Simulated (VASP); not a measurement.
# Hf8H3CO16F in VASP: single point with PBE+D3(BJ)

Aim: the single point of Hf8H3CO16F with PBE+D3(BJ).

All numbers are computed with VASP 6.6.1; they aren't measurements. Logs are shortened: lines on timing, memory, paths and dates and some standing lists are left out, and cuts for length are marked.

## 1. The cell of the first run

The cell holds a slab with vacuum, 29 atoms: a = 7.174 Å, b = 5.073 Å, c = 25.132 Å, α = 90.00°, β = 90.00°, γ = 90.00°.

## 2. Single point, PBE+D3(BJ)

File INCAR:

```
SYSTEM = Hf8H3CO16F
ALGO = Normal ; DIPOL = 0.5 0.5 0.464
EDIFF = 1E-7 ; ENCUT = 520
GGA = PE ; IDIPOL = 3
ISIF = 2 ; ISMEAR = 0
IVDW = 12 ; LASPH = .TRUE.
LCHARG = .FALSE. ; LDIPOL = .TRUE.
LREAL = Auto ; LWAVE = .FALSE.
NBANDS = 115 ; NELM = 100
PREC = Accurate ; SIGMA = 0.05
```

File KPOINTS:

```
k-points
0
G
  2 3 1
  0 0 0
```

File POSCAR:

```
Hf8H3CO16F
1.0
    7.1741418983      0.0000000000      0.0000000000
    0.0000000000      5.0728843854      0.0000000000
    0.0000000000      0.0000000000     25.1319064237
Hf O C F H
8 16 1 1 3
Direct
    0.2500000000      0.5000000000      0.3183204595
    0.7500000000      0.5000000000      0.3183204595
    0.5000000000      0.0000000000      0.3896853390
    0.0000000000      0.0000000000      0.3896853390
    0.7507664490      0.4992827548      0.4690213355
    0.2491668697      0.4989937705      0.4685121606
    0.0020533637     -0.0013258576      0.5264729162
    0.4990411548     -0.0011638293      0.5241304251
    0.5000000000      0.7500000000      0.3183204595
    0.0000000000      0.7500000000      0.3183204595
    0.5000000000      0.2500000000      0.3183204595
    0.0000000000      0.2500000000      0.3183204595
    0.7500000000      0.2500000000      0.3896853390
    0.2500000000      0.2500000000      0.3896853390
    0.7500000000      0.7500000000      0.3896853390
    0.2500000000      0.7500000000      0.3896853390
   -0.0001895255      0.7461241806      0.4630523237
    0.5000936549      0.7456184496      0.4618620452
   -0.0005285201      0.2505527712      0.4630296239
    0.5004906463      0.2514456876      0.4617949112
    0.2523857760      0.2410863464      0.5347415770
    0.7474363431      0.2418149316      0.5354836562
    0.2520879776      0.7581915332      0.5349667975
    0.7475381766      0.7587483845      0.5355123337
    0.8241969648      0.0507948918      0.6492982078
    0.9947525489      0.0068583084      0.6213228495
    0.8624910016      0.0828182578      0.6909831765
    0.7581538141      0.2232234584      0.6310106847
    0.7391924587     -0.1267054477      0.6440317060
```

Potentials or basis: VASP PAW PBE potentials, release 64 (Hf_pv, O, C, F, H).

On the command line:

```sh
> cat potpaw_PBE.64/Hf_pv/POTCAR potpaw_PBE.64/O/POTCAR potpaw_PBE.64/C/POTCAR potpaw_PBE.64/F/POTCAR potpaw_PBE.64/H/POTCAR > POTCAR
> mpirun -np 1 vasp_std > vasp.out
```

OUTCAR:

```text
SYSTEM = Hf8H3CO16F
   EDIFF = 1E-7
   ENCUT = 520
   GGA = PE
   ISIF = 2
   ISMEAR = 0
   IVDW = 12
   LASPH = .TRUE.
   LREAL = Auto
   NELM = 100
   PREC = Accurate
 IVDW          = 12

 ion  position               nearest neighbor table
   1  0.250  0.500  0.318-  14 2.20  16 2.20  11 2.20  12 2.20   9 2.20  10 2.20   3 3.59   4 3.59
                             3 3.59   4 3.59   2 3.59   2 3.59   6 3.77
   2  0.750  0.500  0.318-  13 2.20  15 2.20  11 2.20  12 2.20   9 2.20  10 2.20   3 3.59   4 3.59
                             3 3.59   4 3.59   1 3.59   1 3.59   5 3.79
   3  0.500  0.000  0.390-   9 2.20  11 2.20  13 2.20  14 2.20  15 2.20  16 2.20  20 2.22  18 2.23
                             8 3.38   2 3.59   1 3.59   1 3.59   2 3.59   4 3.59   4 3.59   6 3.68
   4  0.000  0.000  0.390-  10 2.20  12 2.20  13 2.20  14 2.20  15 2.20  16 2.20  19 2.24  17 2.25
                             7 3.44   2 3.59   1 3.59   1 3.59   2 3.59   3 3.59   3 3.59   6 3.68
   5  0.751  0.499  0.469-  22 2.12  24 2.13  17 2.19  19 2.19  18 2.20  20 2.20  13 2.36  15 2.36
                             8 3.41   8 3.41   7 3.43   7 3.43   6 3.58   6 3.60   4 3.69   4 3.69
   6  0.249  0.499  0.469-  21 2.12  23 2.13  17 2.19  19 2.19  18 2.20  20 2.20  14 2.35  16 2.36
                             8 3.41   8 3.41   7 3.42   7 3.42   5 3.58   5 3.60   4 3.68   3 3.68
   7  0.002  0.999  0.526-  19 2.04  17 2.05  23 2.18  21 2.19  24 2.21  22 2.22  26 2.38   6 3.42
                             6 3.42   5 3.43   5 3.43   4 3.44   8 3.57   8 3.61
   8  0.499  0.999  0.524-  20 2.02  18 2.02  23 2.17  21 2.17  24 2.18  22 2.19   3 3.38   6 3.41
                             5 3.41   6 3.41   5 3.41   7 3.57   7 3.61
   9  0.500  0.750  0.318-   3 2.20   2 2.20   1 2.20
  10  0.000  0.750  0.318-   4 2.20   2 2.20   1 2.20
  11  0.500  0.250  0.318-   3 2.20   2 2.20   1 2.20
  12  0.000  0.250  0.318-   4 2.20   2 2.20   1 2.20
  13  0.750  0.250  0.390-   2 2.20   3 2.20   4 2.20   5 2.36
  14  0.250  0.250  0.390-   1 2.20   3 2.20   4 2.20   6 2.35
  15  0.750  0.750  0.390-   2 2.20   3 2.20   4 2.20   5 2.36
  16  0.250  0.750  0.390-   1 2.20   3 2.20   4 2.20   6 2.36
  17  1.000  0.746  0.463-   7 2.05   5 2.19   6 2.19   4 2.25
  18  0.500  0.746  0.462-   8 2.02   5 2.20   6 2.20   3 2.23
  19  0.999  0.251  0.463-   7 2.04   5 2.19   6 2.19   4 2.24
  20  0.500  0.251  0.462-   8 2.02   5 2.20   6 2.20   3 2.22
  21  0.252  0.241  0.535-   6 2.12   8 2.17   7 2.19
  22  0.747  0.242  0.535-   5 2.12   8 2.19   7 2.22
  23  0.252  0.758  0.535-   6 2.13   8 2.17   7 2.18
  24  0.748  0.759  0.536-   5 2.13   8 2.18   7 2.21
  25  0.824  0.051  0.649-  27 1.10  29 1.10  28 1.10  26 1.43
  26  0.995  0.007  0.621-  25 1.43   7 2.38
  27  0.862  0.083  0.691-  25 1.10
  28  0.758  0.223  0.631-  25 1.10
  29  0.739  0.873  0.644-  25 1.10

  LATTYP: Found a simple orthorhombic cell.
 ALAT       =     5.0728843854
 B/A-ratio  =     1.4142135624
 C/A-ratio  =     4.9541650301

  Lattice vectors:

 A1 = (   0.0000000000,  -5.0728843854,   0.0000000000)
 A2 = (   7.1741418983,   0.0000000000,   0.0000000000)
 A3 = (   0.0000000000,   0.0000000000,  25.1319064237)

Analysis of symmetry for initial positions (statically):
=====================================================================
 Subroutine PRICEL returns:
 Original cell was already a primitive cell.

 Routine SETGRP: Setting up the symmetry group for a
 simple orthorhombic supercell.

 Subroutine GETGRP returns: Found  1 space group operations
 (whereof  1 operations were pure point group operations)
 out of a pool of  8 trial point group operations.

The static configuration has the point symmetry C_1 .

Analysis of symmetry for dynamics (positions and initial velocities):
=====================================================================
 Subroutine PRICEL returns:
 Original cell was already a primitive cell.

 Routine SETGRP: Setting up the symmetry group for a
 simple orthorhombic supercell.

 Subroutine GETGRP returns: Found  1 space group operations
 (whereof  1 operations were pure point group operations)
 out of a pool of  8 trial point group operations.

The dynamic configuration has the point symmetry C_1 .

 Subroutine INISYM returns: Found  1 space group operations
 (whereof  1 operations are pure point group operations),
 and found     1 'primitive' translations

----------------------------------------------------------------------------------------

                                     Primitive cell

  volume of cell :     914.6404

  direct lattice vectors                    reciprocal lattice vectors
     7.174141898  0.000000000  0.000000000     0.139389493  0.000000000  0.000000000
     0.000000000  5.072884385  0.000000000     0.000000000  0.197126511  0.000000000
[... 85 lines left out ...]

  Shift w.r.t. Gamma in fractional coordinates (k-lattice)
     0.000000000  0.000000000  0.000000000

 Subroutine IBZKPT returns following result:
 ===========================================

 Found      4 irreducible k-points:

 Following reciprocal coordinates:
            Coordinates               Weight
  0.000000  0.000000  0.000000      1.000000
  0.500000  0.000000  0.000000      1.000000
  0.000000  0.333333  0.000000      2.000000
  0.500000  0.333333  0.000000      2.000000
   k-points           NKPTS =      4   k-points in BZ     NKDIM =      4   number of bands    NBANDS=    115
   number of dos      NEDOS =    301   number of ions     NIONS =     29
   total plane-waves  NPLWV = 414720
   dimension x,y,z NGX =    54 NGY =   40 NGZ =  192
   dimension x,y,z NGXF=   108 NGYF=   80 NGZF=  384
   ions per type =               8  16   1   1   3
   NGX,Y,Z   is equivalent  to a cutoff of  12.51, 13.11, 12.70 a.u.
   NGXF,Y,Z  is equivalent  to a cutoff of  25.03, 26.22, 25.40 a.u.
 SYSTEM =  Hf8H3CO16F
   PREC   = accura    normal or accurate (medium, high low for compatibility)
   ISTART =      0    job   : 0-new  1-cont  2-samecut
   ICHARG =      2    charge: 1-file 2-atom 10-const
   ISPIN  =      1    spin polarized calculation?
   LNONCOLLINEAR =      F non collinear calculations
   LSORBIT =      F    spin-orbit coupling
   LASPH  =      T    aspherical Exc in radial PAW
   ENCUT  =  520.0 eV  38.22 Ry    6.18 a.u.  13.34  9.43 46.73*2*pi/ulx,y,z
   NELM   =    100;   NELMIN=  2; NELMDL= -5     # of ELM steps
   EDIFF  = 0.1E-06   stopping-criterion for ELM
   LREAL  =      T    real-space projection
   EDIFFG = 0.1E-05   stopping-criterion for IOM
   NSW    =      0    number of steps for IOM
   IBRION =     -1    ionic relax: 0-MD 1-quasi-New 2-CG
   NFREE  =      0    steps in history (QN), initial steepest desc. (CG)
   ISIF   =      2    stress and relaxation
   ISYM   =      2    0-nonsym 1-usesym 2-fastsym
   POTIM  = 0.5000    time-step for ionic-motion
   TEBEG  =    0.0;   TEEND  =   0.0 temperature during run
   PSTRESS=    0.0 pullay stress
   NELECT =     190.0000    total number of electrons
   NUPDOWN=      -1.0000    fix difference up-down
   EMIN   =  10.00;   EMAX   =-10.00  energy-range for DOS
   EFERMI =   0.00;   METHOD = LEGACY
   ISMEAR =     0;   SIGMA  =   0.05  broadening in eV -4-tet -1-fermi 0-gaus
   EFERMI_NEDOS =   21; number of points for ismear=-14 and -15
   IALGO  =     38    algorithm
   IMIX   =      4    mixing-type and parameters
     AMIX     =   0.40;   BMIX     =  1.00
     AMIX_MAG =   1.60;   BMIX_MAG =  1.00
  volume/ion in A,a.u.               =      31.54       212.84
  Fermi-wavevector in a.u.,A,eV,Ry     =   0.969563  1.832208 12.790182  0.940052
  Thomas-Fermi vector in A             =   2.099626
   LORBIT       =      0    0 simple, 1 ext, 2 COOP (PROOUT), +10 PAW based schemes
   GGA     = PE    functional components
   LHFCALC =     F    Hartree Fock is set to
   AEXX    =    0.0000 exact exchange contribution
   IVDW    =    12    specifies the selected vdW correction
   LEPSILON=     F    determine dielectric tensor
   LRPA    =     F    only Hartree local field effects (RPA)
 non-spin polarized calculation
 Gauss-broadening in eV      SIGMA  =   0.05
  energy-cutoff  :      520.00
  volume of cell :      914.64
 maximum number of plane-waves:     24689
 NGX is ok and might be reduce to    54
   NGX = 27   NGY = 19   NGZ = 93

 number of electron     189.9999964 magnetization

 dipolmoment           0.000000      0.000000     -0.209603 electrons x Angstroem

 Free energy of the ion-electron system (eV)
  ---------------------------------------------------
  ext. energy  EPLUGINS =         0.00000000
  ---------------------------------------------------
  free energy    TOTEN  =      -258.55537969 eV

  energy without entropy =     -258.55537969  energy(sigma->0) =     -258.55537969

 E-fermi :  -0.2313     XC(G=0):  -4.4345

 val. band max:       -0.5041484015   @ k =   0.0000   0.0000   0.0000
 cond. band min:       1.1339147509   @ k =   0.0000   0.0000   0.0000
 fundamental gap:      1.6380631524
 Fermi energy:        -0.2313399081

 k-point     1 :       0.0000    0.0000    0.0000
  band No.  band energies     occupation
      1     -32.2100      2.00000
      2     -32.1324      2.00000
      3     -32.0781      2.00000
      4     -32.0173      2.00000
      5     -32.0052      2.00000
      6     -31.9017      2.00000
[... 429 lines left out ...]
    106       2.8911      0.00000
    107       2.9748      0.00000
 [bands above 107 left out]

------------------------ aborting loop because EDIFF is reached ----------------------------------------

 vacuum level on the upper side and lower side of the slab       (xc-potential included)        -0.524         0.505

 Edisp (eV)   -4.12678

 E8    (eV) :    -1.8160

  FORCE on cell =-STRESS in cart. coord.  units (eV):
  Direction    XX          YY          ZZ          XY          YZ          ZX
  --------------------------------------------------------------------------------------
  -------------------------------------------------------------------------------------
  Total     -37.95318    -2.69545   -14.11881    -0.02454     0.08440    -0.14238
  in kB     -66.48267    -4.72162   -24.73194    -0.04299     0.14784    -0.24940
  external pressure =      -31.98 kB  Pullay stress =        0.00 kB

 VOLUME and BASIS-vectors are now :
 -----------------------------------------------------------------------------
  energy-cutoff  :      520.00
  volume of cell :      914.64
      direct lattice vectors                 reciprocal lattice vectors
     7.174141898  0.000000000  0.000000000     0.139389493  0.000000000  0.000000000
     0.000000000  5.072884385  0.000000000     0.000000000  0.197126511  0.000000000
     0.000000000  0.000000000 25.131906424     0.000000000  0.000000000  0.039790057

 POSITION                                       TOTAL-FORCE (eV/Angst)
 -----------------------------------------------------------------------------------
      1.79354      2.53644      8.00000         0.016961      0.013797      4.747272
      5.38061      2.53644      8.00000        -0.016969      0.008154      4.787680
      3.58707      0.00000      9.79354         0.056022     -0.023527     -3.221001
      0.00000      0.00000      9.79354        -0.057886     -0.023634     -3.042113
      5.38611      2.53280     11.78740        -0.001714     -0.003373      0.006593
      1.78756      2.53134     11.77460         0.001902     -0.005576      0.016541
[... 21 lines left out ...]
      5.43910      1.13239     15.85850        -0.003834      0.006137     -0.008902
      5.30307      4.43012     16.18574        -0.007218     -0.011955     -0.004037
 -----------------------------------------------------------------------------------
    total drift:                                0.001114     -0.001891      0.048261

  FREE ENERGIE OF THE ION-ELECTRON SYSTEM (eV)
  ---------------------------------------------------
  free  energy   TOTEN  =      -262.6821603599 eV

  energy  without entropy=     -262.6821603599  energy(sigma->0) =     -262.68216036

 vacuum level on the upper side and lower side of the slab         1.963         3.007
```

Wall time 12 min (1 thread of Intel Xeon 6975P-C (Granite Rapids), shared host); peak memory 0.99 GiB.

Results:

```
Free energy                : -262.6822 eV
Largest force              : 4.788 eV/Å
Band gap on the k mesh     : 1.64 eV, direct
Dispersion energy per atom : -0.142 eV
```

Forces on the atoms (eV/Å):
```
Hf   0.017  0.014  4.747
Hf  -0.017  0.008  4.788
Hf   0.056 -0.024 -3.221
Hf  -0.058 -0.024 -3.042
Hf  -0.002 -0.003  0.007
Hf   0.002 -0.006  0.017
Hf   0.019 -0.001 -0.135
Hf  -0.012  0.001 -0.195
O   -0.009 -1.027 -0.887
O    0.009 -1.007 -0.864
O   -0.011  1.013 -0.871
O    0.011  0.993 -0.849
O    0.070  0.398  0.204
O   -0.071  0.401  0.244
O    0.065 -0.372  0.212
O   -0.068 -0.380  0.224
O   -0.004  0.012  0.039
O    0.003  0.028  0.039
O    0.004 -0.015  0.036
O   -0.002 -0.022  0.037
O    0.004 -0.043 -0.119
O   -0.002 -0.038 -0.120
O   -0.001  0.044 -0.118
O   -0.003  0.041 -0.104
C   -0.203  0.051  0.139
F    0.210 -0.039 -0.202
H    0.002  0.001  0.008
H   -0.004  0.006 -0.009
H   -0.007 -0.012 -0.004
```

Caveat: the k points lie up to 0.44 Å⁻¹ apart; spin-orbit coupling is left out, which moves the levels of the heavy elements.
